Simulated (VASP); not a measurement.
# LuAs (Fm-3m) in VASP: a series of runs

The runs below take LuAs through single point, with r2SCAN.

All numbers are computed with VASP 6.6.1; they aren't measurements. Logs are shortened: lines on timing, memory, paths and dates and some standing lists are left out, and cuts for length are marked.

## Step 1: Starting point

Symmetry: Fm-3m, No. 225, cubic system. The conventional cell has a = 5.676 Å, b = 5.676 Å, c = 5.676 Å, α = 90.00°, β = 90.00°, γ = 90.00°. Around Lu (site symmetry m-3m) lie 6 As at 2.84 Å. As (site symmetry m-3m) is surrounded by 6 Lu at 2.84 Å.

The cell is a database's computed one.

## Step 2: Single point, r2SCAN

Contents of POSCAR:

```
LuAs
1.0
    0.0000000000      2.8381907470      2.8381907470
    2.8381907470      0.0000000000      2.8381907470
    2.8381907470      2.8381907470      0.0000000000
Lu As
1 1
Direct
    0.5000000000      0.5000000000      0.5000000000
    0.0000000000      0.0000000000      0.0000000000
```

Contents of INCAR.step1:

```
SYSTEM = LuAs
ALGO = Normal
EDIFF = 1E-4
ENCUT = 520
GGA = PE
ISMEAR = 0
LASPH = .True.
LCHARG = .False.
LREAL = .False.
LWAVE = .True.
NBANDS = 22
NELM = 100
PREC = Accurate
SIGMA = 0.1
```

Contents of INCAR.step2:

```
SYSTEM = LuAs
ALGO = Normal
EDIFF = 1E-7
ENCUT = 520
ISIF = 2
ISMEAR = 0
ISTART = 1
LASPH = .True.
LCHARG = .False.
LMIXTAU = .True.
LREAL = .False.
LWAVE = .False.
METAGGA = R2SCAN
NBANDS = 22
NELM = 100
PREC = Accurate
SIGMA = 0.1
```

Contents of KPOINTS:

```
k-points
0
Gamma
  6 6 6
  0 0 0
```

Potentials or basis: VASP PAW PBE potentials, release 64 (Lu, As).

On the command line:

```console
$ cat potpaw_PBE.64/Lu/POTCAR potpaw_PBE.64/As/POTCAR > POTCAR
$ cp INCAR.step1 INCAR
$ mpirun -np 1 vasp_std > vasp.out
$ cp INCAR.step2 INCAR
$ mpirun -np 1 vasp_std > vasp.out
```

OUTCAR:

```text
SYSTEM = LuAs
   EDIFF = 1E-7
   ENCUT = 520
   ISIF = 2
   ISMEAR = 0
   ISTART = 1
   LASPH = .True.
   LREAL = .False.
   METAGGA = R2SCAN
   NELM = 100
   PREC = Accurate

 ion  position               nearest neighbor table
   1  0.500  0.500  0.500-   2 2.84   2 2.84   2 2.84   2 2.84   2 2.84   2 2.84
   2  0.000  0.000  0.000-   1 2.84   1 2.84   1 2.84   1 2.84   1 2.84   1 2.84

  LATTYP: Found a face centered cubic cell.
 ALAT       =     5.6763814940

  Lattice vectors:

 A1 = (   0.0000000000,   2.8381907470,   2.8381907470)
 A2 = (   2.8381907470,   0.0000000000,   2.8381907470)
 A3 = (   2.8381907470,   2.8381907470,   0.0000000000)

Analysis of symmetry for initial positions (statically):
=====================================================================
 Subroutine PRICEL returns:
 Original cell was already a primitive cell.

 Routine SETGRP: Setting up the symmetry group for a
 face centered cubic supercell.

 Subroutine GETGRP returns: Found 48 space group operations
 (whereof 48 operations were pure point group operations)
 out of a pool of 48 trial point group operations.

The static configuration has the point symmetry O_h .

Analysis of symmetry for dynamics (positions and initial velocities):
=====================================================================
 Subroutine PRICEL returns:
 Original cell was already a primitive cell.

 Routine SETGRP: Setting up the symmetry group for a
 face centered cubic supercell.

 Subroutine GETGRP returns: Found 48 space group operations
 (whereof 48 operations were pure point group operations)
 out of a pool of 48 trial point group operations.

The dynamic configuration has the point symmetry O_h .

 Subroutine INISYM returns: Found 48 space group operations
 (whereof 48 operations are pure point group operations),
 and found     1 'primitive' translations

----------------------------------------------------------------------------------------

                                     Primitive cell

  volume of cell :      45.7251

  direct lattice vectors                    reciprocal lattice vectors
     0.000000000  2.838190747  2.838190747    -0.176168568  0.176168568  0.176168568
     2.838190747  0.000000000  2.838190747     0.176168568 -0.176168568  0.176168568
     2.838190747  2.838190747  0.000000000     0.176168568  0.176168568 -0.176168568

  length of vectors
[... 70 lines left out ...]
   LASPH  =      T    aspherical Exc in radial PAW
   ENCUT  =  520.0 eV  38.22 Ry    6.18 a.u.   7.46  7.46  7.46*2*pi/ulx,y,z
   NELM   =    100;   NELMIN=  2; NELMDL=  0     # of ELM steps
   EDIFF  = 0.1E-06   stopping-criterion for ELM
   LREAL  =      F    real-space projection
   EDIFFG = 0.1E-05   stopping-criterion for IOM
   NSW    =      0    number of steps for IOM
   IBRION =     -1    ionic relax: 0-MD 1-quasi-New 2-CG
   NFREE  =      0    steps in history (QN), initial steepest desc. (CG)
   ISIF   =      2    stress and relaxation
   ISYM   =      2    0-nonsym 1-usesym 2-fastsym
   POTIM  = 0.5000    time-step for ionic-motion
   TEBEG  =    0.0;   TEEND  =   0.0 temperature during run
   PSTRESS=    0.0 pullay stress
   NELECT =      30.0000    total number of electrons
   NUPDOWN=      -1.0000    fix difference up-down
   EMIN   =  10.00;   EMAX   =-10.00  energy-range for DOS
   EFERMI =   0.00;   METHOD = LEGACY
   ISMEAR =     0;   SIGMA  =   0.10  broadening in eV -4-tet -1-fermi 0-gaus
   EFERMI_NEDOS =   21; number of points for ismear=-14 and -15
   IALGO  =     38    algorithm
   IMIX   =      4    mixing-type and parameters
     AMIX     =   0.40;   BMIX     =  1.00
     AMIX_MAG =   1.60;   BMIX_MAG =  1.00
  volume/ion in A,a.u.               =      22.86       154.28
  Fermi-wavevector in a.u.,A,eV,Ry     =   1.422537  2.688206 27.532919  2.023612
  Thomas-Fermi vector in A             =   2.543231
   LORBIT       =      0    0 simple, 1 ext, 2 COOP (PROOUT), +10 PAW based schemes
   METAGGA = R2SCAN    functional components
   LHFCALC =     F    Hartree Fock is set to
   AEXX    =    0.0000 exact exchange contribution
   IVDW    =     0    specifies the selected vdW correction
   LEPSILON=     F    determine dielectric tensor
   LRPA    =     F    only Hartree local field effects (RPA)
 non-spin polarized calculation
 Gauss-broadening in eV      SIGMA  =   0.10
  energy-cutoff  :      520.00
  volume of cell :       45.73
 maximum number of plane-waves:      1247
 NGX is ok and might be reduce to    30
   NGX = 15   NGY = 15   NGZ = 15

 number of electron      30.0000006 magnetization

 Free energy of the ion-electron system (eV)
  ---------------------------------------------------
  ext. energy  EPLUGINS =         0.00000000
  ---------------------------------------------------
  free energy    TOTEN  =       -56.16477808 eV

  energy without entropy =      -56.16473104  energy(sigma->0) =      -56.16475456

 E-fermi :   3.5438     XC(G=0): -11.4373

 val. band max:        3.3553522265   @ k =   0.5000   0.5000   0.0000
 cond. band min:       3.7479396495   @ k =   0.3333   0.3333   0.0000
 fundamental gap:      0.3925874229
 Fermi energy:         3.5437714603

 k-point     1 :       0.0000    0.0000    0.0000
  band No.  band energies     occupation
      1     -54.1977      2.00000
      2     -24.1728      2.00000
      3     -24.1727      2.00000
      4     -24.1727      2.00000
      5      -8.4294      2.00000
      6      -1.4600      2.00000
[... 389 lines left out ...]
     21      11.3141      0.00000
     22      14.3294      0.00000

------------------------ aborting loop because EDIFF is reached ----------------------------------------

  FORCE on cell =-STRESS in cart. coord.  units (eV):
  Direction    XX          YY          ZZ          XY          YZ          ZX
  --------------------------------------------------------------------------------------
  -------------------------------------------------------------------------------------
  Total        0.1572643      0.1572643      0.1572643      0.0000000     -0.0000000      0.0000000
  in kB        5.5104379      5.5104379      5.5104379      0.0000000     -0.0000000      0.0000000
  external PRESSURE =       5.5104379 kB  Pullay stress =       0.0000000 kB

 VOLUME and BASIS-vectors are now :
 -----------------------------------------------------------------------------
  energy-cutoff  :      520.00
  volume of cell :       45.73
      direct lattice vectors                 reciprocal lattice vectors
     0.000000000  2.838190747  2.838190747    -0.176168568  0.176168568  0.176168568
     2.838190747  0.000000000  2.838190747     0.176168568 -0.176168568  0.176168568
     2.838190747  2.838190747  0.000000000     0.176168568  0.176168568 -0.176168568

 POSITION                                       TOTAL-FORCE (eV/Angst)
 -----------------------------------------------------------------------------------
      2.83819      2.83819      2.83819         0.000000     -0.000000      0.000000
      0.00000      0.00000      0.00000        -0.000000      0.000000     -0.000000
 -----------------------------------------------------------------------------------
    total drift:                                0.000000     -0.000000      0.000000

  FREE ENERGIE OF THE ION-ELECTRON SYSTEM (eV)
  ---------------------------------------------------
  free  energy   TOTEN  =       -56.1647780757 eV

  energy  without entropy=      -56.1647310388  energy(sigma->0) =      -56.16475456
```

OUTCAR.step1:

```text
SYSTEM = LuAs
   EDIFF = 1E-4
   ENCUT = 520
   GGA = PE
   ISMEAR = 0
   LASPH = .True.
   LREAL = .False.
[... 611 lines left out ...]
      2.83819      2.83819      2.83819        -0.000000     -0.000000     -0.000000
      0.00000      0.00000      0.00000         0.000000      0.000000      0.000000
 -----------------------------------------------------------------------------------
    total drift:                                0.000000     -0.000000      0.000000

  FREE ENERGIE OF THE ION-ELECTRON SYSTEM (eV)
  ---------------------------------------------------
  free  energy   TOTEN  =       -12.0429504138 eV

  energy  without entropy=      -12.0412784050  energy(sigma->0) =      -12.04211441
```

Run time: 40 s. Hardware: 1 thread of Intel Xeon 6975P-C (Granite Rapids), shared host; peak memory 0.18 GiB.

Results:

```
Free energy            : -56.1648 eV
Pressure               : 0.6 GPa
Band gap on the k mesh : none (metal or under the smearing width)
```

Levels at points of the mesh, in eV from the Fermi level:
| k point | band 12 | band 13 | band 14 | band 15 | band 16 | band 17 | band 18 | band 19 |
| --- | --- | --- | --- | --- | --- | --- | --- | --- |
| (0.00, 0.00, 0.00) | -4.92 | 0.64 | 0.64 | 0.64 | 1.87 | 1.87 | 1.88 | 2.70 |
| (0.50, 0.00, 0.00) | -4.91 | -4.90 | -2.15 | -2.15 | 4.28 | 4.65 | 4.65 | 4.77 |
| (0.50, 0.50, 0.00) | -4.93 | -3.39 | -0.91 | -0.91 | -0.19 | 3.53 | 3.90 | 5.56 |

Caveat: the PAW data sets were made with another functional, which shifts forces and pressure a little. Spin-orbit coupling is left out, which matters for the levels of Lu.

(Part 1 of 3 ends here.)
